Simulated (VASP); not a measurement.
# TbN (Fm-3m) in VASP: single point with PBE

Aim: the single point of TbN with PBE.

Program: VASP 6.6.1. These are calculated values, not measurements. Logs are shortened: lines on timing, memory, paths and dates and some standing lists are left out, and cuts for length are marked.

## Step 1: The structure

The structure is cubic, space group Fm-3m (No. 225). Conventional cell: a = 4.933 Å, b = 4.933 Å, c = 4.933 Å, α = 90.00°, β = 90.00°, γ = 90.00°. Around Tb (site symmetry m-3m) lie 6 N at 2.47 Å. N (site symmetry m-3m) is surrounded by 6 Tb at 2.47 Å.

## Step 2: Single point, PBE, collinear spin, typed start

File INCAR:

```
SYSTEM = TbN
PREC = Accurate
ENCUT = 520
EDIFF = 1E-6
ISMEAR = -1
SIGMA = 0.05
LREAL = .FALSE.
LASPH = .TRUE.
NELM = 150
ALGO = Normal
ISIF = 2
LWAVE = .FALSE.
LCHARG = .TRUE.
ISPIN = 2
MAGMOM = 6 0
LORBIT = 11
LMAXMIX = 6
GGA = PE
LELF = .TRUE.
LVHAR = .TRUE.
NBANDS = 23
```

File KPOINTS:

```
regular mesh
0
G
  14 14 14
  0 0 0
```

File POSCAR:

```
TbN
1.0
    0.0000000000      2.4665000000      2.4665000000
    2.4665000000      0.0000000000      2.4665000000
    2.4665000000      2.4665000000      0.0000000000
Tb N
1 1
Direct
    0.0000000000      0.0000000000      0.0000000000
    0.5000000000      0.5000000000      0.5000000000
```

Potentials or basis: VASP PAW PBE potentials, release 64 (Tb, N).

Launch:

```bash
cat potpaw_PBE.64/Tb/POTCAR potpaw_PBE.64/N/POTCAR > POTCAR
mpirun -np 1 vasp_std > vasp.out
```

OUTCAR:

```text
SYSTEM = TbN
   PREC = Accurate
   ENCUT = 520
   EDIFF = 1E-6
   ISMEAR = -1
   LREAL = .FALSE.
   LASPH = .TRUE.
   NELM = 150
   ISIF = 2
   ISPIN = 2
   LORBIT = 11
   GGA = PE

 ion  position               nearest neighbor table
   1  0.000  0.000  0.000-   2 2.47   2 2.47   2 2.47   2 2.47   2 2.47   2 2.47
   2  0.500  0.500  0.500-   1 2.47   1 2.47   1 2.47   1 2.47   1 2.47   1 2.47

  LATTYP: Found a face centered cubic cell.
 ALAT       =     4.9330000000

  Lattice vectors:

 A1 = (   0.0000000000,   2.4665000000,   2.4665000000)
 A2 = (   2.4665000000,   0.0000000000,   2.4665000000)
 A3 = (   2.4665000000,   2.4665000000,   0.0000000000)

Analysis of symmetry for initial positions (statically):
=====================================================================
 Subroutine PRICEL returns:
 Original cell was already a primitive cell.

 Routine SETGRP: Setting up the symmetry group for a
 face centered cubic supercell.

 Subroutine GETGRP returns: Found 48 space group operations
 (whereof 48 operations were pure point group operations)
 out of a pool of 48 trial point group operations.

The static configuration has the point symmetry O_h .

Analysis of symmetry for dynamics (positions and initial velocities):
=====================================================================
 Subroutine PRICEL returns:
 Original cell was already a primitive cell.

 Routine SETGRP: Setting up the symmetry group for a
 face centered cubic supercell.

 Subroutine GETGRP returns: Found 48 space group operations
 (whereof 48 operations were pure point group operations)
 out of a pool of 48 trial point group operations.

The dynamic configuration has the point symmetry O_h .

Analysis of structural, dynamic, and magnetic symmetry:
=====================================================================
 Subroutine PRICEL returns:
 Original cell was already a primitive cell.

 Routine SETGRP: Setting up the symmetry group for a
 face centered cubic supercell.

 Subroutine GETGRP returns: Found 48 space group operations
 (whereof 48 operations were pure point group operations)
 out of a pool of 48 trial point group operations.

The overall configuration has the point symmetry O_h .

 Subroutine INISYM returns: Found 48 space group operations
 (whereof 48 operations are pure point group operations),
 and found     1 'primitive' translations

----------------------------------------------------------------------------------------

                                     Primitive cell

  volume of cell :      30.0105

  direct lattice vectors                    reciprocal lattice vectors
     0.000000000  2.466500000  2.466500000    -0.202716400  0.202716400  0.202716400
     2.466500000  0.000000000  2.466500000     0.202716400 -0.202716400  0.202716400
     2.466500000  2.466500000  0.000000000     0.202716400  0.202716400 -0.202716400

  length of vectors
     3.488157752  3.488157752  3.488157752     0.351115104  0.351115104  0.351115104

  position of ions in fractional coordinates (direct lattice)
     0.000000000  0.000000000  0.000000000
     0.500000000  0.500000000  0.500000000

  ion indices of the primitive-cell ions
   primitive index   ion index
                 1           1
                 2           2

----------------------------------------------------------------------------------------

 KPOINTS: regular mesh

Automatic generation of k-mesh.
 Grid dimensions read from file:
 generate k-points for:   14   14   14

 Generating k-lattice:

  Cartesian coordinates                     Fractional coordinates (reciprocal lattice)
    -0.014479743  0.014479743  0.014479743     0.071428571  0.000000000  0.000000000
     0.014479743 -0.014479743  0.014479743     0.000000000  0.071428571  0.000000000
     0.014479743  0.014479743 -0.014479743     0.000000000  0.000000000  0.071428571

  Length of vectors
     0.025079650  0.025079650  0.025079650

  Shift w.r.t. Gamma in fractional coordinates (k-lattice)
     0.000000000  0.000000000  0.000000000

 Subroutine IBZKPT returns following result:
 ===========================================

 Found    104 irreducible k-points:

 Following reciprocal coordinates:
            Coordinates               Weight
  0.000000  0.000000  0.000000      1.000000
  0.071429  0.000000  0.000000      8.000000
  0.142857  0.000000  0.000000      8.000000
  0.214286  0.000000  0.000000      8.000000
  0.285714  0.000000  0.000000      8.000000
  0.357143  0.000000  0.000000      8.000000
[... 16 lines left out ...]
  0.214286  0.142857  0.000000     24.000000
  0.285714  0.142857  0.000000     24.000000
 [... further k-points ...]
   k-points           NKPTS =    104   k-points in BZ     NKDIM =    104   number of bands    NBANDS=     23
   number of dos      NEDOS =    301   number of ions     NIONS =      2
   total plane-waves  NPLWV =  21952
   dimension x,y,z NGX =    28 NGY =   28 NGZ =   28
   dimension x,y,z NGXF=    56 NGYF=   56 NGZF=   56
   ions per type =               1   1
   NGX,Y,Z   is equivalent  to a cutoff of  13.34, 13.34, 13.34 a.u.
   NGXF,Y,Z  is equivalent  to a cutoff of  26.69, 26.69, 26.69 a.u.
 SYSTEM =  TbN
   PREC   = accura    normal or accurate (medium, high low for compatibility)
   ISTART =      0    job   : 0-new  1-cont  2-samecut
   ICHARG =      2    charge: 1-file 2-atom 10-const
   ISPIN  =      2    spin polarized calculation?
   LNONCOLLINEAR =      F non collinear calculations
   LSORBIT =      F    spin-orbit coupling
   LASPH  =      T    aspherical Exc in radial PAW
   ENCUT  =  520.0 eV  38.22 Ry    6.18 a.u.   6.49  6.49  6.49*2*pi/ulx,y,z
   NELM   =    150;   NELMIN=  2; NELMDL= -5     # of ELM steps
   EDIFF  = 0.1E-05   stopping-criterion for ELM
   LREAL  =      F    real-space projection
   EDIFFG = 0.1E-04   stopping-criterion for IOM
   NSW    =      0    number of steps for IOM
   IBRION =     -1    ionic relax: 0-MD 1-quasi-New 2-CG
   NFREE  =      0    steps in history (QN), initial steepest desc. (CG)
   ISIF   =      2    stress and relaxation
   ISYM   =      2    0-nonsym 1-usesym 2-fastsym
   POTIM  = 0.5000    time-step for ionic-motion
   TEBEG  =    0.0;   TEEND  =   0.0 temperature during run
   PSTRESS=    0.0 pullay stress
   NELECT =      24.0000    total number of electrons
   NUPDOWN=      -1.0000    fix difference up-down
   EMIN   =  10.00;   EMAX   =-10.00  energy-range for DOS
   EFERMI =   0.00;   METHOD = LEGACY
   ISMEAR =    -1;   SIGMA  =   0.05  broadening in eV -4-tet -1-fermi 0-gaus
   EFERMI_NEDOS =   21; number of points for ismear=-14 and -15
   IALGO  =     38    algorithm
   IMIX   =      4    mixing-type and parameters
     AMIX     =   0.40;   BMIX     =  1.00
     AMIX_MAG =   1.60;   BMIX_MAG =  1.00
  volume/ion in A,a.u.               =      15.01       101.26
  Fermi-wavevector in a.u.,A,eV,Ry     =   1.519570  2.871571 31.417129  2.309094
  Thomas-Fermi vector in A             =   2.628538
   LORBIT       =     11    0 simple, 1 ext, 2 COOP (PROOUT), +10 PAW based schemes
   GGA     = PE    functional components
   LHFCALC =     F    Hartree Fock is set to
   AEXX    =    0.0000 exact exchange contribution
   IVDW    =     0    specifies the selected vdW correction
   LEPSILON=     F    determine dielectric tensor
   LRPA    =     F    only Hartree local field effects (RPA)
 spin polarized calculation
  energy-cutoff  :      520.00
  volume of cell :       30.01
 maximum number of plane-waves:       869
 NGX is ok and might be reduce to    28
   NGX = 13   NGY = 13   NGZ = 13

 number of electron      24.0000001 magnetization       6.0494795

 Free energy of the ion-electron system (eV)
  ---------------------------------------------------
  ext. energy  EPLUGINS =         0.00000000
  ---------------------------------------------------
  free energy    TOTEN  =       -21.17354435 eV

  energy without entropy =      -21.16107849  energy(sigma->0) =      -21.16731142

 E-fermi :   4.4252     XC(G=0): -11.7758

 val. band max:        4.3992185913   @ k =   0.5000   0.4286   0.0000
 cond. band min:       4.4638548262   @ k =   0.4286   0.4286   0.0000
 fundamental gap:      0.0646362350
 Fermi energy:         4.4251832954

 spin component 1

 k-point     1 :       0.0000    0.0000    0.0000
  band No.  band energies     occupation
      1     -41.3378      1.00000
      2     -17.4465      1.00000
      3     -17.4465      1.00000
      4     -17.4465      1.00000
      5      -9.3696      1.00000
      6      -0.2189      1.00000
[... 15 lines left out ...]
     22      15.0138      0.00000
     23      28.2003      0.00000
[... 575 lines left out ...]
      1     -41.2867      1.00000
      2     -18.0249      1.00000
      3     -17.5678      1.00000
      4     -17.5506      1.00000
      5      -8.5035      1.00000
      6      -0.2661      1.00000
[... 15 lines left out ...]
     22      18.5390      0.00000
     23      20.9259      0.00000

 [... further k-points ...]

 spin component 2

 k-point     1 :       0.0000    0.0000    0.0000
  band No.  band energies     occupation
      1     -38.7083      1.00000
      2     -15.5248      1.00000
      3     -15.5248      1.00000
      4     -15.5248      1.00000
      5      -9.2501      1.00000
      6       2.8041      1.00000
[... 15 lines left out ...]
     22      15.3157      0.00000
     23      28.8861      0.00000
[... 575 lines left out ...]
      1     -38.6442      1.00000
      2     -16.2735      1.00000
      3     -15.6701      1.00000
      4     -15.6491      1.00000
      5      -8.2820      1.00000
      6       0.9588      1.00000
[... 15 lines left out ...]
     22      19.0275      0.00000
     23      21.6173      0.00000

 [... further k-points ...]

------------------------ aborting loop because EDIFF is reached ----------------------------------------

  FORCE on cell =-STRESS in cart. coord.  units (eV):
  Direction    XX          YY          ZZ          XY          YZ          ZX
  --------------------------------------------------------------------------------------
  -------------------------------------------------------------------------------------
  Total       -0.4075584     -0.4075584     -0.4075584      0.0000000      0.0000000      0.0000000
  in kB      -21.7584061    -21.7584061    -21.7584061      0.0000000      0.0000000      0.0000000
  external PRESSURE =     -21.7584061 kB  Pullay stress =       0.0000000 kB

 VOLUME and BASIS-vectors are now :
 -----------------------------------------------------------------------------
  energy-cutoff  :      520.00
  volume of cell :       30.01
      direct lattice vectors                 reciprocal lattice vectors
     0.000000000  2.466500000  2.466500000    -0.202716400  0.202716400  0.202716400
     2.466500000  0.000000000  2.466500000     0.202716400 -0.202716400  0.202716400
     2.466500000  2.466500000  0.000000000     0.202716400  0.202716400 -0.202716400

 POSITION                                       TOTAL-FORCE (eV/Angst)
 -----------------------------------------------------------------------------------
      0.00000      0.00000      0.00000         0.000000      0.000000      0.000000
      2.46650      2.46650      2.46650        -0.000000     -0.000000      0.000000
 -----------------------------------------------------------------------------------
    total drift:                               -0.000000      0.000000      0.000000

  FREE ENERGIE OF THE ION-ELECTRON SYSTEM (eV)
  ---------------------------------------------------
  free  energy   TOTEN  =       -21.1735443502 eV

  energy  without entropy=      -21.1610784938  energy(sigma->0) =      -21.16731142

 total charge

# of ion       s       p       d       f       tot
--------------------------------------------------
    1        2.041   5.691   0.561   7.976  16.269
    2        1.250   2.390   0.000   0.000   3.640
--------------------------------------------------
tot          3.291   8.082   0.561   7.976  19.909

 magnetization (x)

# of ion       s       p       d       f       tot
--------------------------------------------------
    1       -0.004  -0.052   0.053   5.875   5.872
    2       -0.003   0.006   0.000   0.000   0.003
--------------------------------------------------
tot         -0.007  -0.047   0.053   5.875   5.875
```

Run time: 5.7 min. Hardware: 1 thread of AMD EPYC 9R45 (Zen 5), shared host; peak memory 0.25 GiB.

Results:

```yaml
Free_energy: -21.1735 eV
Pressure: -2.2 GPa
Band_gap_on_the_k_mesh: none (metal or under the smearing width)
Net_moment: 6.05 μB per cell
Site_moments: Tb +5.87; N +0.00 μB
Valence_electrons_inside_the_program's_atomic_spheres: Tb 16.27; N 3.64
```

Caveat: the magnetic or orbital state may not be the lowest; spin-orbit coupling is left out, which moves the levels of the heavy elements; without U or exact exchange the f levels are misplaced, which can shift volumes. With open d or f shells a metallic result of PBE can be an artefact of self-interaction; +U or a hybrid may open a gap.
